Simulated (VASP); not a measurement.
# Li2Pd (P2/m) in VASP: notebook, part 2 of 2

VASP 6.6.1. Earlier steps stand in the parts before.

### 3 Single point, r2SCAN

Input file POSCAR:

```
Li2Pd
1.0
    4.2220000000      0.0140733333      0.0000000000
   -2.0988121367      3.6493223333      0.0000000000
    0.0000000000      0.0000000000      2.7240000000
Li Pd
2 1
Direct
    0.3333333333      0.6666666667      0.5000000000
    0.6666666667      0.3333333333      0.5000000000
    0.0000000000      0.0000000000      0.0000000000
```

Input file INCAR.step1:

```
  PREC = Accurate
  ENCUT = 520
  ISMEAR = -1
  SIGMA = 0.15
  LREAL = False
  LASPH = True
  NELM = 100
  NBANDS = 15
  GGA = PE
  ALGO = Normal
  EDIFF = 1E-4
  LWAVE = True
  LCHARG = False
```

Input file INCAR.step2:

```
  PREC = Accurate
  ENCUT = 520
  EDIFF = 1E-7
  ISMEAR = -1
  SIGMA = 0.15
  LREAL = False
  LASPH = True
  NELM = 100
  ALGO = Normal
  ISIF = 2
  LWAVE = False
  LCHARG = True
  METAGGA = R2SCAN
  LMIXTAU = True
  LELF = True
  LVHAR = True
  NBANDS = 15
  ISTART = 1
```

Input file KPOINTS:

```
regular mesh
0
Gamma
  10 10 13
```

Potentials or basis: VASP PAW PBE potentials, release 64 (Li_sv, Pd).

Run with:

```sh
$ cat potpaw_PBE.64/Li_sv/POTCAR potpaw_PBE.64/Pd/POTCAR > POTCAR
$ cp INCAR.step1 INCAR
$ mpirun -np 1 vasp_std > vasp.out
$ cp INCAR.step2 INCAR
$ mpirun -np 1 vasp_std > vasp.out
```

OUTCAR:

```text
PREC = Accurate
   ENCUT = 520
   EDIFF = 1E-7
   ISMEAR = -1
   LREAL = False
   LASPH = True
   NELM = 100
   ISIF = 2
   METAGGA = R2SCAN
   ISTART = 1

 ion  position               nearest neighbor table
   1  0.333  0.667  0.500-   2 2.43   2 2.44   2 2.44   3 2.79   3 2.79   3 2.79   3 2.79   3 2.80
                             3 2.80
   2  0.667  0.333  0.500-   1 2.43   1 2.44   1 2.44   3 2.79   3 2.79   3 2.79   3 2.79   3 2.80
                             3 2.80
   3  0.000  0.000  0.000-   1 2.79   2 2.79   1 2.79   2 2.79   1 2.79   1 2.79   2 2.79   2 2.79
                             2 2.80   2 2.80   1 2.80   1 2.80

  Warning from LATTYP: Monoclinic adjustment (A1->A3, A2->A1, A3->A2)!
  LATTYP: Found a simple monoclinic cell.
 ALAT       =     4.2098177962
 B/A-ratio  =     0.6470588828
 C/A-ratio  =     1.0028993320
 COS(beta)  =    -0.4956594887

  Lattice vectors:

 A1 = (  -2.0988121367,   3.6493223333,   0.0000000000)
 A2 = (   0.0000000000,   0.0000000000,   2.7240000000)
 A3 = (   4.2220000000,   0.0140733333,   0.0000000000)

Analysis of symmetry for initial positions (statically):
=====================================================================
 Subroutine PRICEL returns:
 Original cell was already a primitive cell.

[... 190 lines left out ...]
     12      10.5348      0.00000
     13      14.3749      0.00000
     14      15.4933      0.00000
[... 401 lines left out ...]
      2     -42.9877      2.00000
      3      -0.4457      2.00000
      4       0.8715      2.00000
      5       1.4101      2.00000
      6       1.7932      2.00000
      7       3.2801      1.99936
      8       3.3154      1.99919
      9       5.5765      0.00140
     10       6.4618      0.00000
     11      12.1727      0.00000
     12      13.3911      0.00000
     13      16.1329      0.00000
     14      17.8298      0.00000
     15      18.1549      0.00000

 [... further k-points ...]

------------------------ aborting loop because EDIFF is reached ----------------------------------------

  FORCE on cell =-STRESS in cart. coord.  units (eV):
  Direction    XX          YY          ZZ          XY          YZ          ZX
  --------------------------------------------------------------------------------------
  -------------------------------------------------------------------------------------
  Total       -0.1682365     -0.1659576     -0.6906053     -0.0328075      0.0000000      0.0000000
  in kB       -6.4100503     -6.3232212    -26.3130490     -1.2500107      0.0000000      0.0000000
  external PRESSURE =     -13.0154402 kB  Pullay stress =       0.0000000 kB

 VOLUME and BASIS-vectors are now :
 -----------------------------------------------------------------------------
  energy-cutoff  :      520.00
  volume of cell :       42.05
      direct lattice vectors                 reciprocal lattice vectors
     4.222000000  0.014073333  0.000000000     0.236401371  0.135960055  0.000000000
    -2.098812137  3.649322333  0.000000000    -0.000911664  0.273499159  0.000000000
     0.000000000  0.000000000  2.724000000     0.000000000  0.000000000  0.367107195

 POSITION                                       TOTAL-FORCE (eV/Angst)
 -----------------------------------------------------------------------------------
      0.00813      2.43757      1.36200        -0.000012     -0.002277     -0.000000
      2.11506      1.22582      1.36200         0.000012      0.002277      0.000000
      0.00000      0.00000      0.00000         0.000000      0.000000      0.000000
 -----------------------------------------------------------------------------------
    total drift:                                0.000000     -0.000000     -0.000000

  FREE ENERGIE OF THE ION-ELECTRON SYSTEM (eV)
  ---------------------------------------------------
  free  energy   TOTEN  =       -28.8160499812 eV

  energy  without entropy=      -28.7660337027  energy(sigma->0) =      -28.79104184
```

OSZICAR.step1:

```text
N       E                     dE             d eps       ncg     rms          rms(c)
DAV:   1     0.777916691750E+02    0.77792E+02   -0.70005E+03 10920   0.109E+03
DAV:   2    -0.286676165769E+01   -0.80658E+02   -0.72878E+02 13118   0.241E+02
DAV:   3    -0.104154335942E+02   -0.75487E+01   -0.73929E+01 20740   0.486E+01
DAV:   4    -0.105278677080E+02   -0.11243E+00   -0.11225E+00 12468   0.834E+00
DAV:   5    -0.105298494340E+02   -0.19817E-02   -0.19816E-02 16002   0.849E-01    0.499E+00
DAV:   6    -0.103456170334E+02    0.18423E+00   -0.16705E+00 12173   0.123E+01    0.213E+00
DAV:   7    -0.102045783771E+02    0.14104E+00   -0.28124E-01 11991   0.517E+00    0.708E-01
DAV:   8    -0.101962044482E+02    0.83739E-02   -0.15185E-02 15732   0.785E-01    0.326E-01
DAV:   9    -0.101948854976E+02    0.13190E-02   -0.52834E-03 13708   0.669E-01    0.732E-02
DAV:  10    -0.101949469639E+02   -0.61466E-04   -0.11326E-04 12884   0.887E-02
   1 F= -.10194947E+02 E0= -.10168094E+02  d E =-.537054E-01
```

It took 15 min on 1 thread of Intel Xeon 8259CL, shared host; peak memory 0.34 GiB.

What came out:

```yaml
Free_energy: -28.8160 eV
Band_gap_on_the_k_mesh: zero (bands 8 and 9 overlap by 2.47 eV)
```

Forces on the atoms (eV/Å):
```
Li   0.000 -0.002  0.000
Li   0.000  0.002  0.000
Pd   0.000  0.000  0.000
```

Levels at points of the mesh, in eV from the Fermi level:
```csv
k point,band 6,band 7,band 8,band 9,band 10,band 11
"(0.00, 0.00, 0.00)",-3.08,-1.16,-1.16,4.32,4.39,6.03
"(0.50, 0.00, 0.00)",-1.90,-1.77,-1.25,-1.18,0.98,7.60
"(0.00, 0.50, 0.00)",-1.90,-1.75,-1.25,-1.18,0.94,7.54
"(0.50, 0.50, 0.00)",-1.89,-1.74,-1.25,-1.18,0.89,7.49
```

Caveat: the cutoff is under 1.25 times the usual one of these potentials, so pressure, stress and relaxed cells hold a basis-set (Pulay) error; the PAW data sets were made with another functional, which shifts forces and pressure a little.

### 4 Single point, r2SCAN

Input file POSCAR:

```
Li2Pd
1.0
    4.2220000000      0.0281466667      0.0000000000
   -2.0866242733      3.6422856667      0.0000000000
    0.0000000000      0.0000000000      2.7240000000
Li Pd
2 1
Direct
    0.3333333333      0.6666666667      0.5000000000
    0.6666666667      0.3333333333      0.5000000000
    0.0000000000      0.0000000000      0.0000000000
```

Input file INCAR.step1:

```
ALGO = Normal
EDIFF = 1E-4
ENCUT = 520
GGA = PE
ISMEAR = -1
LASPH = T
LCHARG = F
LREAL = F
LWAVE = T
NBANDS = 15
NELM = 80
PREC = Accurate
SIGMA = 0.15
```

Input file INCAR.step2:

```
ALGO = Normal
EDIFF = 1E-7
ENCUT = 520
ISIF = 2
ISMEAR = -1
ISTART = 1
LASPH = T
LCHARG = T
LELF = T
LMIXTAU = T
LREAL = F
LVHAR = T
LWAVE = F
METAGGA = R2SCAN
NBANDS = 15
NELM = 80
PREC = Accurate
SIGMA = 0.15
```

Input file KPOINTS:

```
k-points
0
Gamma
  10 10 13
```

Run with:

```sh
$ cat potpaw_PBE.64/Li_sv/POTCAR potpaw_PBE.64/Pd/POTCAR > POTCAR
$ cp INCAR.step1 INCAR
$ mpirun -np 1 vasp_std > vasp.out
$ cp INCAR.step2 INCAR
$ mpirun -np 1 vasp_std > vasp.out
```

Run time: 15 min. Hardware: 1 thread of Intel Xeon 8259CL, shared host; peak memory 0.34 GiB.

Results (log left out):

```
Free energy            : -28.8157 eV
Largest force          : 0.010 eV/Å
Band gap on the k mesh : zero (bands 8 and 9 overlap by 2.47 eV)
```

Forces in eV/Å, atoms in the order of the input:
```
Li  -0.007 -0.007  0.000
Li   0.007  0.007  0.000
Pd   0.000  0.000  0.000
```

Levels at points of the mesh, in eV from the Fermi level:
| k point | band 4 | band 5 | band 6 | band 7 | band 8 | band 9 | band 10 | band 11 | band 12 | band 13 |
| --- | --- | --- | --- | --- | --- | --- | --- | --- | --- | --- |
| (0.00, 0.00, 0.00) | -3.78 | -3.10 | -3.07 | -1.16 | -1.16 | 4.29 | 4.42 | 6.02 | 6.06 | 9.89 |
| (0.50, 0.00, 0.00) | -3.46 | -2.30 | -1.91 | -1.78 | -1.25 | -1.18 | 1.02 | 7.65 | 13.07 | 13.51 |
| (0.00, 0.50, 0.00) | -3.46 | -2.29 | -1.90 | -1.75 | -1.25 | -1.18 | 0.94 | 7.54 | 13.05 | 13.61 |
| (0.50, 0.50, 0.00) | -3.45 | -2.28 | -1.89 | -1.72 | -1.25 | -1.18 | 0.85 | 7.44 | 13.13 | 13.60 |

Caveat: the cutoff is under 1.25 times the usual one of these potentials, so pressure, stress and relaxed cells hold a basis-set (Pulay) error; the PAW data sets were made with another functional, which shifts forces and pressure a little.

### 5 The runs side by side

```tsv
cell	gap on the mesh (eV)
a = 4.222, b = 4.234, c = 2.724 Å, angles 90.0, 90.0, 120.3°, 3 atoms	none
a = 4.222, b = 4.210, c = 2.724 Å, angles 90.0, 90.0, 119.7°, 3 atoms	none
a = 4.222, b = 4.198, c = 2.724 Å, angles 90.0, 90.0, 119.4°, 3 atoms	none
```

Alike in all rows: task single point; level r2SCAN; potentials or basis VASP PAW PBE potentials, release 64 (Li_sv, Pd); no spin polarisation; k mesh 10 × 10 × 13; cutoff (eV) 520; smearing fermi-dirac 0.15 eV.

Caveats: the cutoff is under 1.25 times the usual one of these potentials, so pressure, stress and relaxed cells hold a basis-set (Pulay) error; the PAW data sets were made with another functional, which shifts forces and pressure a little.

Absolute energies hang on the potentials; compare differences alone.
